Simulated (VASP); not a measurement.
# YSi2 (P6/mmm) in VASP: notebook

YSi2 is run at these levels: PBEsol; tasks: single point.

Program: VASP 6.6.1. These are calculated values, not measurements. Logs are shortened: lines on timing, memory, paths and dates and some standing lists are left out, and cuts for length are marked.

### Step 1. The cell of the first run

The structure is hexagonal, space group P6/mmm (No. 191). Conventional cell: a = 4.312 Å, b = 4.312 Å, c = 4.019 Å, α = 90.00°, β = 90.00°, γ = 120.00°. Y (site symmetry 6/mmm) has 12 Si at 3.20 Å and 8 Y at 4.02 to 4.31 Å within 4.4 Å. Within 3.3 Å of Si (site symmetry -6m2) lie 3 Si at 2.49 Å and 6 Y at 3.20 Å.

### Step 2. Single point, PBEsol (21.57 Å³/atom)

File INCAR:

```
PREC = Accurate
ENCUT = 520
EDIFF = 1E-7
ISMEAR = 1
SIGMA = 0.35
LREAL = F
LASPH = T
NELM = 60
ALGO = Normal
ISIF = 2
LWAVE = F
LCHARG = F
GGA = PS
NBANDS = 16
```

File KPOINTS:

```
regular mesh
0
Gamma
  12 12 12
```

File POSCAR:

```
YSi2
1.0
    4.3116081528      0.0000000000      0.0000000000
   -2.1558040764      3.7339621915      0.0000000000
    0.0000000000      0.0000000000      4.0188499592
Y Si
1 2
Direct
    0.0000000000      0.0000000000      0.0000000000
    0.3333333333      0.6666666667      0.5000000000
    0.6666666667      0.3333333333      0.5000000000
```

Potentials or basis: VASP PAW PBE potentials, release 64 (Y_sv, Si).

The run is started by

```console
$ cat potpaw_PBE.64/Y_sv/POTCAR potpaw_PBE.64/Si/POTCAR > POTCAR
$ mpirun -np 1 vasp_std > vasp.out
```

OUTCAR:

```text
PREC = Accurate
   ENCUT = 520
   EDIFF = 1E-7
   ISMEAR = 1
   LREAL = F
   LASPH = T
   NELM = 60
   ISIF = 2
   GGA = PS

 ion  position               nearest neighbor table
   1  0.000  0.000  0.000-   2 3.20   3 3.20   2 3.20   3 3.20   3 3.20   3 3.20   2 3.20   2 3.20
                             3 3.20   3 3.20   2 3.20   2 3.20
   2  0.333  0.667  0.500-   3 2.49   3 2.49   3 2.49   1 3.20   1 3.20   1 3.20   1 3.20   1 3.20
                             1 3.20
   3  0.667  0.333  0.500-   2 2.49   2 2.49   2 2.49   1 3.20   1 3.20   1 3.20   1 3.20   1 3.20
                             1 3.20

  LATTYP: Found a hexagonal cell.
 ALAT       =     4.3116081528
 C/A-ratio  =     0.9321000000

  Lattice vectors:

 A1 = (   4.3116081528,   0.0000000000,   0.0000000000)
 A2 = (  -2.1558040764,   3.7339621915,   0.0000000000)
 A3 = (   0.0000000000,   0.0000000000,   4.0188499592)

Analysis of symmetry for initial positions (statically):
=====================================================================
 Subroutine PRICEL returns:
 Original cell was already a primitive cell.

 Routine SETGRP: Setting up the symmetry group for a
 hexagonal supercell.

 Subroutine GETGRP returns: Found 24 space group operations
 (whereof 24 operations were pure point group operations)
 out of a pool of 24 trial point group operations.

The static configuration has the point symmetry D_6h.

Analysis of symmetry for dynamics (positions and initial velocities):
=====================================================================
 Subroutine PRICEL returns:
 Original cell was already a primitive cell.

 Routine SETGRP: Setting up the symmetry group for a
 hexagonal supercell.

 Subroutine GETGRP returns: Found 24 space group operations
 (whereof 24 operations were pure point group operations)
 out of a pool of 24 trial point group operations.

The dynamic configuration has the point symmetry D_6h.

 Subroutine INISYM returns: Found 24 space group operations
 (whereof 24 operations are pure point group operations),
 and found     1 'primitive' translations

----------------------------------------------------------------------------------------

                                     Primitive cell

  volume of cell :      64.7010

  direct lattice vectors                    reciprocal lattice vectors
     4.311608153  0.000000000  0.000000000     0.231932023  0.133906016  0.000000000
    -2.155804076  3.733962191  0.000000000     0.000000000  0.267812031  0.000000000
     0.000000000  0.000000000  4.018849959     0.000000000  0.000000000  0.248827403

  length of vectors
[... 83 lines left out ...]
   NELM   =     60;   NELMIN=  2; NELMDL= -5     # of ELM steps
   EDIFF  = 0.1E-06   stopping-criterion for ELM
   LREAL  =      F    real-space projection
   EDIFFG = 0.1E-05   stopping-criterion for IOM
   NSW    =      0    number of steps for IOM
   IBRION =     -1    ionic relax: 0-MD 1-quasi-New 2-CG
   NFREE  =      0    steps in history (QN), initial steepest desc. (CG)
   ISIF   =      2    stress and relaxation
   ISYM   =      2    0-nonsym 1-usesym 2-fastsym
   POTIM  = 0.5000    time-step for ionic-motion
   TEBEG  =    0.0;   TEEND  =   0.0 temperature during run
   PSTRESS=    0.0 pullay stress
   NELECT =      19.0000    total number of electrons
   NUPDOWN=      -1.0000    fix difference up-down
   EMIN   =  10.00;   EMAX   =-10.00  energy-range for DOS
   EFERMI =   0.00;   METHOD = LEGACY
   ISMEAR =     1;   SIGMA  =   0.35  broadening in eV -4-tet -1-fermi 0-gaus
   EFERMI_NEDOS =   21; number of points for ismear=-14 and -15
   IALGO  =     38    algorithm
   IMIX   =      4    mixing-type and parameters
     AMIX     =   0.40;   BMIX     =  1.00
     AMIX_MAG =   1.60;   BMIX_MAG =  1.00
  volume/ion in A,a.u.               =      21.57       145.54
  Fermi-wavevector in a.u.,A,eV,Ry     =   1.088151  2.056307 16.110276  1.184072
  Thomas-Fermi vector in A             =   2.224326
   LORBIT       =      0    0 simple, 1 ext, 2 COOP (PROOUT), +10 PAW based schemes
   GGA     = PS    functional components
   LHFCALC =     F    Hartree Fock is set to
   AEXX    =    0.0000 exact exchange contribution
   IVDW    =     0    specifies the selected vdW correction
   LEPSILON=     F    determine dielectric tensor
   LRPA    =     F    only Hartree local field effects (RPA)
 non-spin polarized calculation
 Methfessel and Paxton  Order N= 1 SIGMA  =   0.35
  energy-cutoff  :      520.00
  volume of cell :       64.70
 maximum number of plane-waves:      1776
   NGX = 17   NGY = 17   NGZ = 15

 number of electron      19.0000000 magnetization

 Free energy of the ion-electron system (eV)
  ---------------------------------------------------
  ext. energy  EPLUGINS =         0.00000000
  ---------------------------------------------------
  free energy    TOTEN  =       -19.83866605 eV

  energy without entropy =      -19.83357861  energy(sigma->0) =      -19.83697024

 E-fermi :   5.8689     XC(G=0): -10.1679

 val. band max:        5.8680791335   @ k =   0.4167   0.1667   0.0000
 cond. band min:       5.8754862201   @ k =   0.1667   0.0833   0.2500
 fundamental gap:      0.0074070865
 Fermi energy:         5.8689444725

 k-point     1 :       0.0000    0.0000    0.0000
  band No.  band energies     occupation
      1     -37.0734      2.00000
      2     -17.0616      2.00000
      3     -17.0616      2.00000
      4     -17.0214      2.00000
      5      -5.3419      2.00000
      6       2.7593      2.00000
[... 433 lines left out ...]
      3     -17.0758      2.00000
      4     -17.0206      2.00000
      5      -4.1804      2.00000
      6      -0.9520      2.00000
[... 8 lines left out ...]
     15       9.5381     -0.00000
     16      10.3291     -0.00000

 [... further k-points ...]
[... 5 lines left out ...]
  --------------------------------------------------------------------------------------
  -------------------------------------------------------------------------------------
  Total       -4.5269616     -4.5269616     -3.0825328     -0.0000000      0.0000000      0.0000000
  in kB     -112.1002022   -112.1002022    -76.3321156     -0.0000000      0.0000000      0.0000000
  external PRESSURE =    -100.1775067 kB  Pullay stress =       0.0000000 kB

 VOLUME and BASIS-vectors are now :
 -----------------------------------------------------------------------------
  energy-cutoff  :      520.00
  volume of cell :       64.70
      direct lattice vectors                 reciprocal lattice vectors
     4.311608153  0.000000000  0.000000000     0.231932023  0.133906016  0.000000000
    -2.155804076  3.733962191  0.000000000     0.000000000  0.267812031  0.000000000
     0.000000000  0.000000000  4.018849959     0.000000000  0.000000000  0.248827403

 POSITION                                       TOTAL-FORCE (eV/Angst)
 -----------------------------------------------------------------------------------
      0.00000      0.00000      0.00000         0.000000      0.000000      0.000000
     -0.00000      2.48931      2.00942        -0.000000      0.000000      0.000000
      2.15580      1.24465      2.00942         0.000000      0.000000      0.000000
 -----------------------------------------------------------------------------------
    total drift:                                0.000000     -0.000000      0.000000

  FREE ENERGIE OF THE ION-ELECTRON SYSTEM (eV)
  ---------------------------------------------------
  free  energy   TOTEN  =       -19.8386660487 eV

  energy  without entropy=      -19.8335786091  energy(sigma->0) =      -19.83697024
```

OSZICAR:

```text
N       E                     dE             d eps       ncg     rms          rms(c)
DAV:   1     0.440081722922E+02    0.44008E+02   -0.85072E+03  4256   0.104E+03
DAV:   2    -0.183418940106E+02   -0.62350E+02   -0.60751E+02  5696   0.197E+02
DAV:   3    -0.207533429310E+02   -0.24114E+01   -0.23960E+01  6864   0.281E+01
DAV:   4    -0.208037462670E+02   -0.50403E-01   -0.50385E-01  5312   0.405E+00
DAV:   5    -0.208052615029E+02   -0.15152E-02   -0.15152E-02  6688   0.548E-01    0.210E+01
DAV:   6    -0.199484592509E+02    0.85680E+00   -0.17795E+00  5392   0.591E+00    0.156E+01
DAV:   7    -0.198621566958E+02    0.86303E-01   -0.94607E-01  6208   0.445E+00    0.501E+00
DAV:   8    -0.198452472189E+02    0.16909E-01   -0.32959E-01  4912   0.261E+00    0.434E-01
DAV:   9    -0.198393656957E+02    0.58815E-02   -0.55659E-02  4856   0.105E+00    0.274E-01
DAV:  10    -0.198386634505E+02    0.70225E-03   -0.51668E-03  4880   0.383E-01    0.200E-01
DAV:  11    -0.198386702166E+02   -0.67662E-05   -0.30411E-04  5568   0.122E-01    0.121E-01
DAV:  12    -0.198386654567E+02    0.47600E-05   -0.23803E-05  5080   0.411E-02    0.188E-02
DAV:  13    -0.198386663067E+02   -0.85003E-06   -0.18666E-06  5928   0.778E-03    0.100E-02
DAV:  14    -0.198386661370E+02    0.16973E-06   -0.26511E-06  5184   0.828E-03    0.283E-03
DAV:  15    -0.198386660487E+02    0.88294E-07   -0.69255E-08  3648   0.184E-03
   1 F= -.19838666E+02 E0= -.19836970E+02  d E =-.508744E-02
```

Wall time 48 s (1 thread of Intel Xeon 6975P-C (Granite Rapids), shared host); peak memory 0.3 GiB.

What came out:

| Property | Result |
| --- | --- |
| Free energy | -19.8387 eV |
| Pressure | -10.0 GPa |
| Band gap on the k mesh | zero (an odd number of electrons rules out a gap without spin polarisation) |

Stress tensor (GPa, compression positive):
```
-11.21   0.00   0.00
  0.00 -11.21   0.00
  0.00   0.00  -7.63
```

Levels at points of the mesh, in eV from the Fermi level:
```
           k point  band 7  band 8  band 9  band 10  band 11  band 12
(0.00, 0.00, 0.00)   -3.11   -2.05   -1.62    -0.93     0.98     0.98
(0.50, 0.00, 0.00)   -3.56   -2.44   -1.74     1.19     1.69     2.32
(0.00, 0.00, 0.50)   -2.20   -2.20   -1.19    -0.99    -0.99     0.66
(0.50, 0.00, 0.50)   -4.00   -3.01   -2.96    -0.48     2.99     3.08
```

Caveat: the cell stands under tension; so wide a smearing shifts energies and pressures; the PAW data sets were made with another functional, which shifts forces and pressure a little.

### Step 3. Single point, PBEsol (15.62 Å³/atom)

This run uses another cell than the first one, of 15.62 Å³/atom.

File INCAR:

```
SYSTEM = YSi2
PREC = Accurate
ENCUT = 520
EDIFF = 1E-6
ISMEAR = 1
SIGMA = 0.35
LREAL = .False.
LASPH = .True.
NELM = 80
ALGO = Normal
ISIF = 2
LWAVE = .False.
LCHARG = .True.
GGA = PS
LELF = .True.
LVHAR = .True.
NBANDS = 16
```

File KPOINTS:

```
regular mesh
0
Gamma
  12 12 12
  0 0 0
```

File POSCAR:

```
YSi2
1.0
    3.9108926323      0.0000000000      0.0000000000
   -1.9554463161      3.3869323711      0.0000000000
    0.0000000000      0.0000000000      3.5370112967
Y Si
1 2
Direct
    0.0000000000      0.0000000000      0.0000000000
    0.3333333333      0.6666666667      0.5000000000
    0.6666666667      0.3333333333      0.5000000000
```

Potentials or basis: VASP PAW PBE potentials, release 64 (Y_sv, Si).

The run is started by

```console
$ cat potpaw_PBE.64/Y_sv/POTCAR potpaw_PBE.64/Si/POTCAR > POTCAR
$ mpirun -np 1 vasp_std > vasp.out
```

It took 41 s on 1 thread of Intel Xeon 6975P-C (Granite Rapids), shared host; peak memory 0.25 GiB.

The run converged. Its results:

```
Free energy            : -19.6233 eV
Pressure               : 22.3 GPa
Band gap on the k mesh : zero (an odd number of electrons rules out a gap without spin polarisation)
```

Stress tensor (GPa, compression positive):
```
21.63  0.00  0.00
 0.00 21.63  0.00
 0.00  0.00 23.49
```

Levels at points of the mesh, in eV from the Fermi level:
```
           k point  band 6  band 7  band 8  band 9  band 10  band 11  band 12  band 13
(0.00, 0.00, 0.00)   -4.26   -4.26   -1.96   -1.46    -1.14     1.04     1.04     3.04
(0.50, 0.00, 0.00)   -9.59   -4.27   -3.32   -2.22     1.73     1.85     2.78     3.31
(0.00, 0.00, 0.50)   -6.88   -2.81   -2.81   -1.96    -1.96     0.10     0.10     0.97
(0.50, 0.00, 0.50)   -7.82   -5.26   -4.17   -3.55     0.13     3.95     4.12     4.19
```

Caveat: the cell stands under pressure; so wide a smearing shifts energies and pressures; the PAW data sets were made with another functional, which shifts forces and pressure a little.

### Step 4. Single point, PBEsol (15.62 Å³/atom)

This run uses another cell than the first one, of 15.62 Å³/atom.

File INCAR:

```
ALGO = Normal ; EDIFF = 1E-6
ENCUT = 520 ; GGA = PS
ISIF = 2 ; ISMEAR = 1
LASPH = T ; LCHARG = F
LREAL = F ; LWAVE = F
NBANDS = 16 ; NELM = 100
PREC = Accurate ; SIGMA = 0.35
```

File KPOINTS:

```
k-points
0
Gamma
  12 12 12
```

File POSCAR:

```
YSi2
1.0
    3.6820785858      0.0000000000      0.0000000000
   -1.8410392929      3.1887735940      0.0000000000
    0.0000000000      0.0000000000      3.9902685634
Y Si
1 2
Direct
    0.0000000000      0.0000000000      0.0000000000
    0.3333333333      0.6666666667      0.5000000000
    0.6666666667      0.3333333333      0.5000000000
```

The run is started by

```console
$ cat potpaw_PBE.64/Y_sv/POTCAR potpaw_PBE.64/Si/POTCAR > POTCAR
$ mpirun -np 1 vasp_std > vasp.out
```

Run time: 36 s. Hardware: 1 thread of Intel Xeon 6975P-C (Granite Rapids), shared host; peak memory 0.25 GiB.

The run converged. Its results:

| Property | Result |
| --- | --- |
| Free energy | -19.1963 eV |
| Pressure | 30.0 GPa |
| Band gap on the k mesh | zero (an odd number of electrons rules out a gap without spin polarisation) |

Stress tensor (GPa, compression positive):
```
39.80  0.00  0.00
 0.00 39.80  0.00
 0.00  0.00 10.32
```

Levels at points of the mesh, in eV from the Fermi level:
```tsv
k point	band 6	band 7	band 8	band 9	band 10	band 11	band 12	band 13
(0.00, 0.00, 0.00)	-3.57	-3.57	-3.25	-2.43	0.82	1.24	1.24	2.73
(0.50, 0.00, 0.00)	-9.71	-4.30	-3.76	-3.06	0.41	1.17	2.61	3.01
(0.00, 0.00, 0.50)	-7.01	-2.72	-2.72	-1.16	-1.16	0.53	0.53	2.24
(0.50, 0.00, 0.50)	-8.52	-5.14	-3.97	-3.34	-0.19	2.91	4.66	4.73
```

Caveat: the cell stands under pressure; so wide a smearing shifts energies and pressures; the PAW data sets were made with another functional, which shifts forces and pressure a little.

### Step 5. Single point, PBEsol (15.62 Å³/atom)

This run uses another cell than the first one, of 15.62 Å³/atom.

File INCAR:

```
  PREC = Accurate
  ENCUT = 520
  EDIFF = 1E-7
  ISMEAR = 1
  SIGMA = 0.35
  LREAL = False
  LASPH = True
  NELM = 60
  ALGO = Normal
  ISIF = 2
  LWAVE = False
  LCHARG = False
  GGA = PS
  NBANDS = 16
```

File KPOINTS:

```
Automatic mesh
0
Gamma
  12 12 12
```

File POSCAR:

```
YSi2
1.0
    3.8331037275      0.0000000000      0.0000000000
   -1.9165518637      3.3195652034      0.0000000000
    0.0000000000      0.0000000000      3.6820280242
Y Si
1 2
Direct
    0.0000000000      0.0000000000      0.0000000000
    0.3333333333      0.6666666667      0.5000000000
    0.6666666667      0.3333333333      0.5000000000
```

The run is started by

```console
$ cat potpaw_PBE.64/Y_sv/POTCAR potpaw_PBE.64/Si/POTCAR > POTCAR
$ mpirun -np 1 vasp_std > vasp.out
```

Run time: 53 s. Hardware: 1 thread of Intel Xeon 6975P-C (Granite Rapids), shared host; peak memory 0.25 GiB.

The run converged. Its results:

| Property | Result |
| --- | --- |
| Free energy | -19.5998 eV |
| Pressure | 24.0 GPa |
| Band gap on the k mesh | zero (an odd number of electrons rules out a gap without spin polarisation) |

Stress tensor (GPa, compression positive):
```
26.13  0.00  0.00
 0.00 26.13  0.00
 0.00  0.00 19.87
```

Levels at points of the mesh, in eV from the Fermi level:
| k point | band 7 | band 8 | band 9 | band 10 | band 11 | band 12 |
| --- | --- | --- | --- | --- | --- | --- |
| (0.00, 0.00, 0.00) | -4.03 | -2.11 | -2.10 | -0.50 | 1.11 | 1.11 |
| (0.50, 0.00, 0.00) | -4.27 | -3.24 | -2.81 | 1.23 | 1.56 | 3.29 |
| (0.00, 0.00, 0.50) | -2.81 | -2.81 | -1.71 | -1.71 | 0.24 | 0.24 |
| (0.50, 0.00, 0.50) | -5.24 | -4.09 | -3.44 | 0.01 | 4.22 | 4.26 |

Caveat: the cell stands under pressure; so wide a smearing shifts energies and pressures; the PAW data sets were made with another functional, which shifts forces and pressure a little.

### Step 6. Overview

| cell | gap on the mesh (eV) | pressure (GPa) |
| --- | --- | --- |
| a = 4.312, b = 4.312, c = 4.019 Å, angles 90.0, 90.0, 120.0°, 3 atoms | none | -10.0 |
| a = 3.911, b = 3.911, c = 3.537 Å, angles 90.0, 90.0, 120.0°, 3 atoms | none | 22.3 |
| a = 3.682, b = 3.682, c = 3.990 Å, angles 90.0, 90.0, 120.0°, 3 atoms | none | 30.0 |
| a = 3.833, b = 3.833, c = 3.682 Å, angles 90.0, 90.0, 120.0°, 3 atoms | none | 24.0 |

Alike in all rows: task single point; level PBEsol; potentials or basis VASP PAW PBE potentials, release 64 (Y_sv, Si); no spin polarisation; k mesh 12 × 12 × 12; cutoff (eV) 520; smearing methfessel-paxton 0.35 eV.

Caveats: so wide a smearing shifts energies and pressures; the PAW data sets were made with another functional, which shifts forces and pressure a little; the cell stands under pressure (at least some runs); the cell stands under tension (at least some runs).

Absolute energies hang on the potentials; compare differences alone.
